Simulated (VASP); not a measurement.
# SnS2: GW quasiparticle gap, part 3 of 3

Wanted: how far GW moves the Kohn-Sham levels of SnS2. The cell is of the CdI2 type, one of the forms listed for this formula. The start joins lattice constants measured in a paper with the fractional positions of a database entry.

VASP 6.6.1, plane waves and PAW; the level of theory is named at each step.

So far, gap on the k-mesh (eV): step 3 (empty bands, functional PBE) 1.45; step 5 (orbitals for another starting point, PBE) 1.45; step 6 (another starting point, HSE06) 2.34.

## 8. G0W0

This step: G0W0 on HSE06; plane waves and PAW (Sn_d_GW, S_GW) (VASP 6.6.1).

One pass of GW corrects the levels to first order, with G and W from the starting orbitals.

File INCAR:

```
SYSTEM = SnS2
PREC = Accurate
ENCUT = 300
ISMEAR = 0
SIGMA = 0.01
LREAL = .FALSE.
LHFCALC = .TRUE.
AEXX = 0.25
GGA = PE
HFSCREEN = 0.2
LASPH = .TRUE.
NBANDS = 440
PRECFOCK = Fast
ALGO = EVGW0
NELMGW = 1
ENCUTGW = 200
NOMEGA = 48
NBANDSGW = 24
LWAVE = .FALSE.
LCHARG = .FALSE.
```

File POSCAR:

```
SnS2
1.0
    3.6456000000      0.0000000000      0.0000000000
   -1.8228000000      3.1571820000      0.0000000000
    0.0000000000      0.0000000000      5.8934000000
Sn S
1 2
Direct
    0.0000000000      0.0000000000      0.0000000000
    0.3333333300      0.6666666700      0.2521773073
    0.6666666700      0.3333333300      0.7478226927
```

File KPOINTS:

```
Automatic mesh
0
Gamma
6 6 4
0 0 0
```

Potentials, in the order of the species: Sn_d_GW and S_GW (PBE family, release 64).

The WAVECAR or CHGCAR of an earlier step is read.

The run is started by

```sh
mpirun -np 8 vasp_std
```

Log:

```text
[banner, memory and clock lines left out]
running    8 mpi-ranks, on    1 nodes
 distrk:  each k-point on    8 cores,    1 groups
 distr:  one band on    1 cores,    8 groups

 POSCAR found type information on POSCAR SnS
 POSCAR found :  2 types and       3 ions
 [... a notice as in an earlier step ...]

|                                                                             |
|           W    W    AA    RRRRR   N    N  II  N    N   GGGG   !!!           |
|           W    W   A  A   R    R  NN   N  II  NN   N  G    G  !!!           |
|           W    W  A    A  R    R  N N  N  II  N N  N  G       !!!           |
|           W WW W  AAAAAA  RRRRR   N  N N  II  N  N N  G  GGG   !            |
|           WW  WW  A    A  R   R   N   NN  II  N   NN  G    G                |
|           W    W  A    A  R    R  N    N  II  N    N   GGGG   !!!           |
|                                                                             |
|     The default for ENCUTGWSOFT is different in this version of VASP.       |
|     please manually set ENCUTGWSOFT =200 in the INCAR file.                 |
|                                                                             |

 LDA part: xc-table for (Slater+PW92), standard interpolation
 found WAVECAR, reading the header
 POSCAR, INCAR and KPOINTS ok, starting setup
 FFT: planning ... GRIDC
 FFT: planning ... GRID_SOFT
 FFT: planning ... GRID
 reading WAVECAR
 the WAVECAR file was read successfully
 initial charge from wavefunction
 available memory per node:     83.86 GB, setting MAXMEM to     85874

 The Fermi energy was updated, please check that it is located mid-gap
 values below the HOMO (VB) or above the LUMO (CB) will cause erroneous energies
 E-fermi :   4.2745

 calculate exact exchange contribution
 the WAVEDER file was read successfully
energies w=
    0.000    0.000    0.805    0.000    1.606    0.000    2.401    0.000
    3.187    0.000    3.962    0.000    4.724    0.000    5.472    0.000
    6.206    0.000    6.927    0.000    7.635    0.000    8.331    0.000
    9.018    0.000    9.696    0.000   10.368    0.000   11.037    0.000
   11.704    0.000   12.373    0.000   13.046    0.000   13.727    0.000
   14.419    0.000   15.125    0.000   15.850    0.000   16.599    0.000
   17.377    0.000   18.189    0.000   19.044    0.000   19.948    0.000
   20.911    0.000   21.945    0.000   23.064    0.000   24.285    0.000
   25.628    0.000   27.122    0.000   28.798    0.000   30.703    0.000
   32.892    0.000   35.447    0.000   38.473    0.000   42.124    0.000
   46.626    0.000   52.321    0.000   59.758    0.000   69.878    0.000
   84.429    0.000  107.087    0.000  147.094    0.000  236.280    0.000
 responsefunction array rank=     464
 LDA part: xc-table for (Slater+PW92), standard interpolation

 min. memory requirement per mpi rank    562.4 MB, per node   4499.0 MB

 allocating   6 responsefunctions rank=   464
 shmem allocating  48 responsefunctions rank=   464
 response function shared by NCSHMEM nodes    1
 Doing            6  frequencies on each core in blocks of           48
NQ=   1    0.0000    0.0000    0.0000,
|.........|.........|.........|.........|.........|.........|.........|.........
 performed       2105000 updates of chi_q(r,r)
 total number of BLAS operations       2901.05 Gflops
NQ=   2    0.1667    0.0000    0.0000,
|.........|.........|.........|.........|.........|.........|.........|.........
 performed       6111000 updates of chi_q(r,r)
 total number of BLAS operations       8744.87 Gflops
NQ=   3    0.3333   -0.0000    0.0000,
|.........|.........|.........|.........|.........|.........|.........|.........
 performed      10117000 updates of chi_q(r,r)
 total number of BLAS operations      14754.07 Gflops
NQ=   4    0.5000   -0.0000    0.0000,
|.........|.........|.........|.........|.........|.........|.........|.........
 performed      13004000 updates of chi_q(r,r)
 total number of BLAS operations      18984.90 Gflops
NQ=   5    0.1667    0.1667    0.0000,
|.........|.........|.........|.........|.........|.........|.........|.........
 performed      17010000 updates of chi_q(r,r)
 total number of BLAS operations      24966.37 Gflops
NQ=   6    0.3333    0.1667    0.0000,
|.........|.........|.........|.........|.........|.........|.........|.........
 performed      21649000 updates of chi_q(r,r)
 total number of BLAS operations      32218.23 Gflops
NQ=   7    0.3333    0.3333    0.0000,
|.........|.........|.........|.........|.........|.........|.........|.........
 performed      24176000 updates of chi_q(r,r)
 total number of BLAS operations      36098.04 Gflops
NQ=   8    0.0000    0.0000    0.2500,
|.........|.........|.........|.........|.........|.........|.........|.........
 performed      26703000 updates of chi_q(r,r)
 total number of BLAS operations      39907.30 Gflops
NQ=   9    0.1667    0.0000    0.2500,
|.........|.........|.........|.........|.........|.........|.........|.........
 performed      30709000 updates of chi_q(r,r)
 total number of BLAS operations      46028.04 Gflops
NQ=  10    0.0000    0.1667    0.2500,
|.........|.........|.........|.........|.........|.........|.........|.........
 performed      34673000 updates of chi_q(r,r)
 total number of BLAS operations      52084.24 Gflops
NQ=  11    0.3333   -0.0000    0.2500,
|.........|.........|.........|.........|.........|.........|.........|.........
 performed      38679000 updates of chi_q(r,r)
 total number of BLAS operations      58121.23 Gflops
NQ=  12    0.0000    0.3333    0.2500,
|.........|.........|.........|.........|.........|.........|.........|.........
 performed      42643000 updates of chi_q(r,r)
 total number of BLAS operations      64094.57 Gflops
NQ=  13    0.5000   -0.0000    0.2500,
|.........|.........|.........|.........|.........|.........|.........|.........
 performed      46649000 updates of chi_q(r,r)
 total number of BLAS operations      70412.96 Gflops
NQ=  14    0.1667    0.1667    0.2500,
|.........|.........|.........|.........|.........|.........|.........|.........
 performed      51288000 updates of chi_q(r,r)
 total number of BLAS operations      77534.16 Gflops
NQ=  15    0.3333    0.1667    0.2500,
|.........|.........|.........|.........|.........|.........|.........|.........
 performed      55927000 updates of chi_q(r,r)
 total number of BLAS operations      84493.71 Gflops
NQ=  16   -0.1667    0.5000    0.2500,
|.........|.........|.........|.........|.........|.........|.........|.........
 performed      60566000 updates of chi_q(r,r)
 total number of BLAS operations      91453.25 Gflops
NQ=  17    0.3333    0.3333    0.2500,
|.........|.........|.........|.........|.........|.........|.........|.........
 performed      63347000 updates of chi_q(r,r)
 total number of BLAS operations      95663.75 Gflops
NQ=  18    0.0000    0.0000    0.5000,
|.........|.........|.........|.........|.........|.........|.........|.........
 performed      65452000 updates of chi_q(r,r)
 total number of BLAS operations      99197.13 Gflops
NQ=  19    0.1667    0.0000    0.5000,
|.........|.........|.........|.........|.........|.........|.........|.........
 performed      69458000 updates of chi_q(r,r)
 total number of BLAS operations     105289.88 Gflops
NQ=  20    0.3333   -0.0000    0.5000,
|.........|.........|.........|.........|.........|.........|.........|.........
 performed      73464000 updates of chi_q(r,r)
 total number of BLAS operations     111326.87 Gflops
NQ=  21    0.5000   -0.0000    0.5000,
|.........|.........|.........|.........|.........|.........|.........|.........
 performed      76351000 updates of chi_q(r,r)
 total number of BLAS operations     115637.15 Gflops
NQ=  22    0.1667    0.1667    0.5000,
|.........|.........|.........|.........|.........|.........|.........|.........
 performed      80357000 updates of chi_q(r,r)
 total number of BLAS operations     121729.91 Gflops
NQ=  23    0.3333    0.1667    0.5000,
|.........|.........|.........|.........|.........|.........|.........|.........
 performed      84996000 updates of chi_q(r,r)
 total number of BLAS operations     128786.22 Gflops
NQ=  24    0.3333    0.3333    0.5000,
|.........|.........|.........|.........|.........|.........|.........|.........
 performed      87523000 updates of chi_q(r,r)
 total number of BLAS operations     132773.05 Gflops
 resolving degeneracies of screened two electron integrals

 calculate QP shifts <psi_nk| G(iteration)W_0 |psi_nk>: iteration 1
 entering main loop
```

The job ended after 36 min (8 MPI ranks of Intel Xeon Platinum 8375C at 2.90GHz (Ice Lake), shared host; peak memory 5.3 GiB; 4.8 h of CPU time).

OUTCAR, selected parts (step 8):

```text
   NELECT =      26.0000    total number of electrons

 E-fermi :   4.2745

 QP shifts <psi_nk| G(iteration)W_0 |psi_nk>: iteration 1
 for sc-GW calculations column KS-energies equals QP-energies in previous step
 and V_xc(KS)=  KS-energies - (<T + V_ion + V_H > + <T+V_H+V_ion>^1  + <V_x>^1)
 k-point   1 :       0.0000    0.0000    0.0000
  band No.  KS-energies  QP-energies   sigma(KS)   V_xc(KS)     V^pw_x(r,r')   Z            occupation Imag(sigma)
    ...
     10       2.5216       2.1882     -14.3538     -13.9193     -15.9453       0.7673       2.0000       0.0800
     11       2.8341       2.5207     -14.3735     -13.9638     -15.8601       0.7650       2.0000       0.0761
     12       2.8341       2.5207     -14.3735     -13.9638     -15.8601       0.7650       2.0000       0.0761
     13       3.1052       2.7585     -14.5562     -14.1029     -16.2143       0.7650       2.0000       0.0804
     14       6.0125       6.0057     -11.7902     -11.7817      -8.0876       0.8024       0.0000      -0.0550
     15       7.8115       7.7889      -9.9672      -9.9393      -5.8692       0.8120       0.0000      -0.0801
     16       9.7359       9.7537     -10.7837     -10.8061      -6.1785       0.7942       0.0000      -0.1130
     17       9.7359       9.7537     -10.7837     -10.8061      -6.1785       0.7942       0.0000      -0.1130
    ...

 k-point   2 :       0.1667    0.0000    0.0000
  band No.  KS-energies  QP-energies   sigma(KS)   V_xc(KS)     V^pw_x(r,r')   Z            occupation Imag(sigma)
    ...
     10       1.7004       1.3964     -13.9718     -13.5713     -15.7764       0.7591       2.0000       0.0982
     11       1.7212       1.4104     -13.7773     -13.3680     -15.5165       0.7592       2.0000       0.0983
     12       3.0780       2.7315     -14.4877     -14.0349     -16.1290       0.7650       2.0000       0.0794
     13       3.0802       2.7518     -14.5134     -14.0857     -15.9427       0.7679       2.0000       0.0721
     14       7.0015       7.0523     -12.4226     -12.4873      -8.5324       0.7847       0.0000      -0.0669
     15       8.6647       8.6310     -10.2126     -10.1708      -5.9501       0.8048       0.0000      -0.0876
     16       9.7375       9.7100     -10.7423     -10.7077      -6.2580       0.7944       0.0000      -0.1138
     17      10.2388      10.2488     -10.9903     -11.0029      -6.2520       0.7914       0.0000      -0.1335
    ...

[... 8 parts as in an earlier step ...]

[... 8 further parts left out ...]
```

Numbers from this step:

- quasiparticle gap on the mesh: 2.740 eV
- smallest direct quasiparticle gap on the mesh: 3.135 eV
- gap of the starting orbitals on the mesh: 2.339 eV

GW takes the gap from 2.339 to 2.740 eV. Spin-orbit coupling is left out. The value holds for 440 bands, ENCUTGW = 200 eV and this mesh, and isn't shown to be converged in them.

## 9. Outcome

| Property | Result |
| --- | --- |
| G0W0 on HSE06, 440 bands, ENCUTGW 200 eV, NOMEGA 48, mesh 6×6×4 | 2.339 → 2.740 eV |

**Reading.** G0W0 gives a quasiparticle gap of 2.740 eV on the mesh, 0.40 eV over the HSE06 gap on the same mesh. On this mesh the starting valence top lies at Γ and the conduction bottom at (0.5, 0, 0.25), so the starting gap is indirect. Bands, response cutoff and mesh weren't tested for convergence, and band edges off the mesh aren't seen. The evGW0 run ended without a result (timeout). In Sn_d_GW the d shell is in the valence without all the semicore s and p states of the same shell; those stay frozen in the core, and how far that moves the GW gap wasn't tested here. Spin-orbit coupling is left out; with Sn in the cell it can split or shift band edges, by an amount that depends on which atoms form them and isn't tested here. At HSE06 the same positions carry forces of up to 0.50 eV/Å. Not tabulated here, as repeats of values shown or as unfit to read for their mesh, reference level or band range: eps2 curves (empty bands); eps1 curves and static values (empty bands); gaps (empty bands).

[Lines on the potential files, build, host, timing and source positions are cut from VASP's logs without a mark.]

[Logs are printed without paths, hosts, clocks, repeated set-up lines and the standing remarks that a program may print on its own settings, such as how far it seeks lower states.]

[Hosts, paths, dates, database ids (printed as entryN), source tags and the programs' standing remarks are cut or masked in the printed files.]

[Pressures printed for these runs are not shown converged in the cutoff: they can be off by several GPa and have the wrong sign.]

[In band tables of VASP the shares of atoms and orbitals are scaled to a sum of 1 inside the atoms' spheres.]
